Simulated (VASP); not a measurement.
# MnCo (Pm-3m) in VASP: a series of runs

Runs on MnCo. Level: PBEsol. Tasks: single point.

Program: VASP 6.6.1. These are calculated values, not measurements. Logs are shortened: lines on timing, memory, paths and dates and some standing lists are left out, and cuts for length are marked.

## (1) Starting point

The structure is cubic, space group Pm-3m (No. 221). Conventional cell: a = 2.775 Å, b = 2.775 Å, c = 2.775 Å, α = 90.00°, β = 90.00°, γ = 90.00°. Around Mn (site symmetry m-3m) lie 8 Co at 2.40 Å. Around Co (site symmetry m-3m) lie 8 Mn at 2.40 Å.

The cell comes from a database or a generator and needn't be the stable form of this composition.

## (2) Single point, PBEsol, collinear spin, typed start

INCAR

```
SYSTEM = MnCo
  PREC = Accurate
  ENCUT = 520
  EDIFF = 1E-6
  ISMEAR = -1
  SIGMA = 0.1
  LREAL = .FALSE.
  LASPH = .TRUE.
  NELM = 150
  ALGO = Normal
  ISIF = 2
  LWAVE = .FALSE.
  LCHARG = .TRUE.
  ISPIN = 2
  MAGMOM = 4 2.5
  LORBIT = 11
  LMAXMIX = 4
  GGA = PS
  LELF = .TRUE.
  LVHAR = .TRUE.
  NBANDS = 22
```

KPOINTS

```
regular mesh
0
G
  10 10 10
  0 0 0
```

POSCAR

```
MnCo
1.0
    2.7753794745      0.0000000000      0.0000000000
    0.0000000000      2.7753794745      0.0000000000
    0.0000000000      0.0000000000      2.7753794745
Mn Co
1 1
Direct
    0.0000000000      0.0000000000      0.0000000000
    0.5000000000      0.5000000000      0.5000000000
```

Potentials or basis: VASP PAW PBE potentials, release 64 (Mn_pv, Co).

Launch:

```sh
$ cat potpaw_PBE.64/Mn_pv/POTCAR potpaw_PBE.64/Co/POTCAR > POTCAR
$ mpirun -np 1 vasp_std > vasp.out
```

OUTCAR:

```text
SYSTEM = MnCo
   PREC = Accurate
   ENCUT = 520
   EDIFF = 1E-6
   ISMEAR = -1
   LREAL = .FALSE.
   LASPH = .TRUE.
   NELM = 150
   ISIF = 2
   ISPIN = 2
   LORBIT = 11
   GGA = PS

 ion  position               nearest neighbor table
   1  0.000  0.000  0.000-   2 2.40   2 2.40   2 2.40   2 2.40   2 2.40   2 2.40   2 2.40   2 2.40

   2  0.500  0.500  0.500-   1 2.40   1 2.40   1 2.40   1 2.40   1 2.40   1 2.40   1 2.40   1 2.40

  LATTYP: Found a simple cubic cell.
 ALAT       =     2.7753794745

  Lattice vectors:

 A1 = (   2.7753794745,   0.0000000000,   0.0000000000)
 A2 = (   0.0000000000,   2.7753794745,   0.0000000000)
 A3 = (   0.0000000000,   0.0000000000,   2.7753794745)

Analysis of symmetry for initial positions (statically):
=====================================================================
 Subroutine PRICEL returns:
 Original cell was already a primitive cell.

 Routine SETGRP: Setting up the symmetry group for a
 simple cubic supercell.

 Subroutine GETGRP returns: Found 48 space group operations
[... 9 lines left out ...]

 Routine SETGRP: Setting up the symmetry group for a
 simple cubic supercell.

 Subroutine GETGRP returns: Found 48 space group operations
 (whereof 48 operations were pure point group operations)
 out of a pool of 48 trial point group operations.

The dynamic configuration has the point symmetry O_h .

Analysis of structural, dynamic, and magnetic symmetry:
=====================================================================
 Subroutine PRICEL returns:
 Original cell was already a primitive cell.

 Routine SETGRP: Setting up the symmetry group for a
 simple cubic supercell.

 Subroutine GETGRP returns: Found 48 space group operations
 (whereof 48 operations were pure point group operations)
 out of a pool of 48 trial point group operations.

The overall configuration has the point symmetry O_h .

 Subroutine INISYM returns: Found 48 space group operations
[... 5 lines left out ...]
                                     Primitive cell

  volume of cell :      21.3780

  direct lattice vectors                    reciprocal lattice vectors
     2.775379475  0.000000000  0.000000000     0.360311089  0.000000000  0.000000000
     0.000000000  2.775379475  0.000000000     0.000000000  0.360311089  0.000000000
     0.000000000  0.000000000  2.775379475     0.000000000  0.000000000  0.360311089

  length of vectors
     2.775379475  2.775379475  2.775379475     0.360311089  0.360311089  0.360311089

  position of ions in fractional coordinates (direct lattice)
     0.000000000  0.000000000  0.000000000
     0.500000000  0.500000000  0.500000000

  ion indices of the primitive-cell ions
   primitive index   ion index
                 1           1
                 2           2

----------------------------------------------------------------------------------------

 KPOINTS: regular mesh

Automatic generation of k-mesh.
 Grid dimensions read from file:
 generate k-points for:   10   10   10

 Generating k-lattice:

  Cartesian coordinates                     Fractional coordinates (reciprocal lattice)
     0.036031109  0.000000000  0.000000000     0.100000000  0.000000000  0.000000000
     0.000000000  0.036031109  0.000000000     0.000000000  0.100000000  0.000000000
     0.000000000  0.000000000  0.036031109     0.000000000  0.000000000  0.100000000

  Length of vectors
     0.036031109  0.036031109  0.036031109

  Shift w.r.t. Gamma in fractional coordinates (k-lattice)
     0.000000000  0.000000000  0.000000000

 Subroutine IBZKPT returns following result:
 ===========================================

 Found     56 irreducible k-points:

 Following reciprocal coordinates:
            Coordinates               Weight
  0.000000  0.000000  0.000000      1.000000
  0.100000  0.000000  0.000000      6.000000
  0.200000  0.000000  0.000000      6.000000
  0.300000  0.000000  0.000000      6.000000
  0.400000  0.000000  0.000000      6.000000
  0.500000  0.000000  0.000000      3.000000
[... 16 lines left out ...]
  0.200000  0.100000  0.100000     24.000000
  0.300000  0.100000  0.100000     24.000000
 [... further k-points ...]
   k-points           NKPTS =     56   k-points in BZ     NKDIM =     56   number of bands    NBANDS=     22
   number of dos      NEDOS =    301   number of ions     NIONS =      2
   total plane-waves  NPLWV =  13824
   dimension x,y,z NGX =    24 NGY =   24 NGZ =   24
   dimension x,y,z NGXF=    48 NGYF=   48 NGZF=   48
   ions per type =               1   1
   NGX,Y,Z   is equivalent  to a cutoff of  14.38, 14.38, 14.38 a.u.
   NGXF,Y,Z  is equivalent  to a cutoff of  28.75, 28.75, 28.75 a.u.
 SYSTEM =  MnCo
   PREC   = accura    normal or accurate (medium, high low for compatibility)
   ISTART =      0    job   : 0-new  1-cont  2-samecut
   ICHARG =      2    charge: 1-file 2-atom 10-const
   ISPIN  =      2    spin polarized calculation?
   LNONCOLLINEAR =      F non collinear calculations
   LSORBIT =      F    spin-orbit coupling
   LASPH  =      T    aspherical Exc in radial PAW
   ENCUT  =  520.0 eV  38.22 Ry    6.18 a.u.   5.16  5.16  5.16*2*pi/ulx,y,z
   NELM   =    150;   NELMIN=  2; NELMDL= -5     # of ELM steps
   EDIFF  = 0.1E-05   stopping-criterion for ELM
   LREAL  =      F    real-space projection
   EDIFFG = 0.1E-04   stopping-criterion for IOM
   NSW    =      0    number of steps for IOM
   IBRION =     -1    ionic relax: 0-MD 1-quasi-New 2-CG
   NFREE  =      0    steps in history (QN), initial steepest desc. (CG)
   ISIF   =      2    stress and relaxation
   ISYM   =      2    0-nonsym 1-usesym 2-fastsym
   POTIM  = 0.5000    time-step for ionic-motion
   TEBEG  =    0.0;   TEEND  =   0.0 temperature during run
   PSTRESS=    0.0 pullay stress
   NELECT =      22.0000    total number of electrons
   NUPDOWN=      -1.0000    fix difference up-down
   EMIN   =  10.00;   EMAX   =-10.00  energy-range for DOS
   EFERMI =   0.00;   METHOD = LEGACY
   ISMEAR =    -1;   SIGMA  =   0.10  broadening in eV -4-tet -1-fermi 0-gaus
   EFERMI_NEDOS =   21; number of points for ismear=-14 and -15
   IALGO  =     38    algorithm
   IMIX   =      4    mixing-type and parameters
     AMIX     =   0.40;   BMIX     =  1.00
     AMIX_MAG =   1.60;   BMIX_MAG =  1.00
  volume/ion in A,a.u.               =      10.69        72.13
  Fermi-wavevector in a.u.,A,eV,Ry     =   1.652824  3.123385 37.168778  2.731828
  Thomas-Fermi vector in A             =   2.741367
   LORBIT       =     11    0 simple, 1 ext, 2 COOP (PROOUT), +10 PAW based schemes
   GGA     = PS    functional components
   LHFCALC =     F    Hartree Fock is set to
   AEXX    =    0.0000 exact exchange contribution
   IVDW    =     0    specifies the selected vdW correction
   LEPSILON=     F    determine dielectric tensor
   LRPA    =     F    only Hartree local field effects (RPA)
 spin polarized calculation
  energy-cutoff  :      520.00
  volume of cell :       21.38
 maximum number of plane-waves:       588
 NGX is ok and might be reduce to    24
   NGX = 11   NGY = 11   NGZ = 11

 number of electron      21.9999999 magnetization       3.9401531

 Free energy of the ion-electron system (eV)
  ---------------------------------------------------
  ext. energy  EPLUGINS =         0.00000000
  ---------------------------------------------------
  free energy    TOTEN  =       -17.39060522 eV

  energy without entropy =      -17.33267041  energy(sigma->0) =      -17.36163782

 E-fermi :  10.5952     XC(G=0): -13.9145

 val. band max:       10.5896325683   @ k =   0.4000   0.2000   0.1000
 cond. band min:      10.6069662935   @ k =   0.3000   0.1000   0.0000
 fundamental gap:      0.0173337252
 Fermi energy:        10.5951998431

 spin component 1

 k-point     1 :       0.0000    0.0000    0.0000
  band No.  band energies     occupation
      1     -38.4000      1.00000
      2     -38.4000      1.00000
      3     -38.4000      1.00000
      4       1.4748      1.00000
      5       5.2415      1.00000
      6       5.2415      1.00000
[... 14 lines left out ...]
     21      35.1932      0.00000
     22      35.1932      0.00000

 k-point     2 :       0.1000    0.0000    0.0000
  band No.  band energies     occupation
      1     -38.4131      1.00000
      2     -38.3992      1.00000
      3     -38.3992      1.00000
      4       1.6935      1.00000
      5       5.3389      1.00000
      6       5.3424      1.00000
[... 14 lines left out ...]
     21      34.1852      0.00000
     22      35.1408      0.00000

 k-point     3 :       0.2000    0.0000    0.0000
  band No.  band energies     occupation
      1     -38.4473      1.00000
      2     -38.3969      1.00000
      3     -38.3969      1.00000
      4       2.3275      1.00000
      5       5.6008      1.00000
      6       5.6236      1.00000
[... 14 lines left out ...]
     21      34.5633      0.00000
     22      34.5633      0.00000
[... 476 lines left out ...]
 k-point    23 :       0.2000    0.1000    0.1000
  band No.  band energies     occupation
      1     -38.4450      1.00000
      2     -38.4091      1.00000
      3     -38.4082      1.00000
      4       2.7264      1.00000
      5       5.7843      1.00000
      6       5.7990      1.00000
[... 14 lines left out ...]
     21      32.2929      0.00000
     22      35.8100      0.00000

 k-point    24 :       0.3000    0.1000    0.1000
  band No.  band energies     occupation
      1     -38.4865      1.00000
      2     -38.4058      1.00000
      3     -38.4055      1.00000
      4       3.6460      1.00000
      5       6.0692      1.00000
      6       6.1724      1.00000
[... 14 lines left out ...]
     21      31.0833      0.00000
     22      34.8741      0.00000

 [... further k-points ...]

 spin component 2

 k-point     1 :       0.0000    0.0000    0.0000
  band No.  band energies     occupation
      1     -35.5459      1.00000
      2     -35.5459      1.00000
      3     -35.5459      1.00000
      4       1.8389      1.00000
      5       6.8166      1.00000
      6       6.8166      1.00000
[... 14 lines left out ...]
     21      35.3285      0.00000
     22      35.3285      0.00000

 k-point     2 :       0.1000    0.0000    0.0000
  band No.  band energies     occupation
      1     -35.5607      1.00000
      2     -35.5449      1.00000
      3     -35.5449      1.00000
      4       2.0589      1.00000
      5       6.9039      1.00000
      6       6.9236      1.00000
[... 14 lines left out ...]
     21      34.4300      0.00000
     22      35.3230      0.00000

 k-point     3 :       0.2000    0.0000    0.0000
  band No.  band energies     occupation
      1     -35.5996      1.00000
      2     -35.5424      1.00000
      3     -35.5424      1.00000
      4       2.6998      1.00000
      5       7.1073      1.00000
      6       7.2354      1.00000
[... 14 lines left out ...]
     21      34.9227      0.00000
     22      34.9227      0.00000
[... 476 lines left out ...]
 k-point    23 :       0.2000    0.1000    0.1000
  band No.  band energies     occupation
      1     -35.5970      1.00000
      2     -35.5562      1.00000
      3     -35.5550      1.00000
      4       3.1054      1.00000
      5       7.3165      1.00000
      6       7.3727      1.00000
[... 14 lines left out ...]
     21      32.7859      0.00000
     22      36.0240      0.00000

 k-point    24 :       0.3000    0.1000    0.1000
  band No.  band energies     occupation
      1     -35.6440      1.00000
      2     -35.5523      1.00000
      3     -35.5519      1.00000
      4       4.0584      1.00000
      5       7.4414      1.00000
      6       7.7835      1.00000
[... 14 lines left out ...]
     21      31.7376      0.00000
     22      35.2739      0.00000

 [... further k-points ...]
[... 5 lines left out ...]
  --------------------------------------------------------------------------------------
  -------------------------------------------------------------------------------------
  Total        1.1495054      1.1495054      1.1495054      0.0000000      0.0000000     -0.0000000
  in kB       86.1498389     86.1498389     86.1498389      0.0000000      0.0000000     -0.0000000
  external PRESSURE =      86.1498389 kB  Pullay stress =       0.0000000 kB

 VOLUME and BASIS-vectors are now :
 -----------------------------------------------------------------------------
  energy-cutoff  :      520.00
  volume of cell :       21.38
      direct lattice vectors                 reciprocal lattice vectors
     2.775379475  0.000000000  0.000000000     0.360311089  0.000000000  0.000000000
     0.000000000  2.775379475  0.000000000     0.000000000  0.360311089  0.000000000
     0.000000000  0.000000000  2.775379475     0.000000000  0.000000000  0.360311089

 POSITION                                       TOTAL-FORCE (eV/Angst)
 -----------------------------------------------------------------------------------
      0.00000      0.00000      0.00000         0.000000      0.000000      0.000000
      1.38769      1.38769      1.38769         0.000000      0.000000      0.000000
 -----------------------------------------------------------------------------------
    total drift:                                0.000000      0.000000     -0.000000

  FREE ENERGIE OF THE ION-ELECTRON SYSTEM (eV)
  ---------------------------------------------------
  free  energy   TOTEN  =       -17.3906052187 eV

  energy  without entropy=      -17.3326704129  energy(sigma->0) =      -17.36163782

 total charge

# of ion       s       p       d       tot
------------------------------------------
    1        0.396   6.383   5.092  11.871
    2        0.534   0.588   7.331   8.453
--------------------------------------------------
tot          0.931   6.971  12.423  20.325

 magnetization (x)

# of ion       s       p       d       tot
------------------------------------------
    1       -0.001  -0.008   2.656   2.647
    2       -0.008  -0.026   1.288   1.254
--------------------------------------------------
tot         -0.008  -0.034   3.943   3.901
```

Run time: 34 s. Hardware: 1 thread of Intel Xeon 6975P-C, shared host; peak memory 0.18 GiB.

What came out:

```yaml
Free_energy: -17.3906 eV
Pressure: 8.6 GPa
Band_gap_on_the_k_mesh: none (metal or under the smearing width)
Net_moment: 3.94 μB per cell
Site_moments: Mn +2.65; Co +1.25 μB
Valence_electrons_inside_the_program's_atomic_spheres: Mn 11.87; Co 8.45
```

Levels at points of the mesh, in eV from the Fermi level:
Spin up:
| k point | band 11 | band 12 | band 13 | band 14 | band 15 | band 16 |
| --- | --- | --- | --- | --- | --- | --- |
| (0.00, 0.00, 0.00) | -1.08 | 0.30 | 0.30 | 0.30 | 10.01 | 10.01 |
| (0.50, 0.00, 0.00) | -1.81 | -1.47 | -0.81 | -0.27 | 0.90 | 17.16 |
| (0.50, 0.50, 0.00) | -0.28 | 0.20 | 0.20 | 0.57 | 0.57 | 7.71 |
| (0.50, 0.50, 0.50) | -1.33 | -0.23 | -0.23 | 8.75 | 8.75 | 8.75 |
Spin down:
| k point | band 7 | band 8 | band 9 | band 10 | band 11 | band 12 |
| --- | --- | --- | --- | --- | --- | --- |
| (0.00, 0.00, 0.00) | -1.13 | -1.13 | -1.13 | 1.33 | 1.33 | 2.48 |
| (0.50, 0.00, 0.00) | -1.22 | -1.22 | -0.74 | -0.44 | 0.42 | 0.42 |
| (0.50, 0.50, 0.00) | -2.37 | 0.54 | 0.54 | 0.58 | 0.77 | 1.49 |
| (0.50, 0.50, 0.50) | -2.03 | -2.03 | -2.03 | 0.62 | 0.62 | 2.72 |

Caveat: the PAW data sets were made with another functional, which shifts forces and pressure a little.

(Part 1 of 2 ends here.)
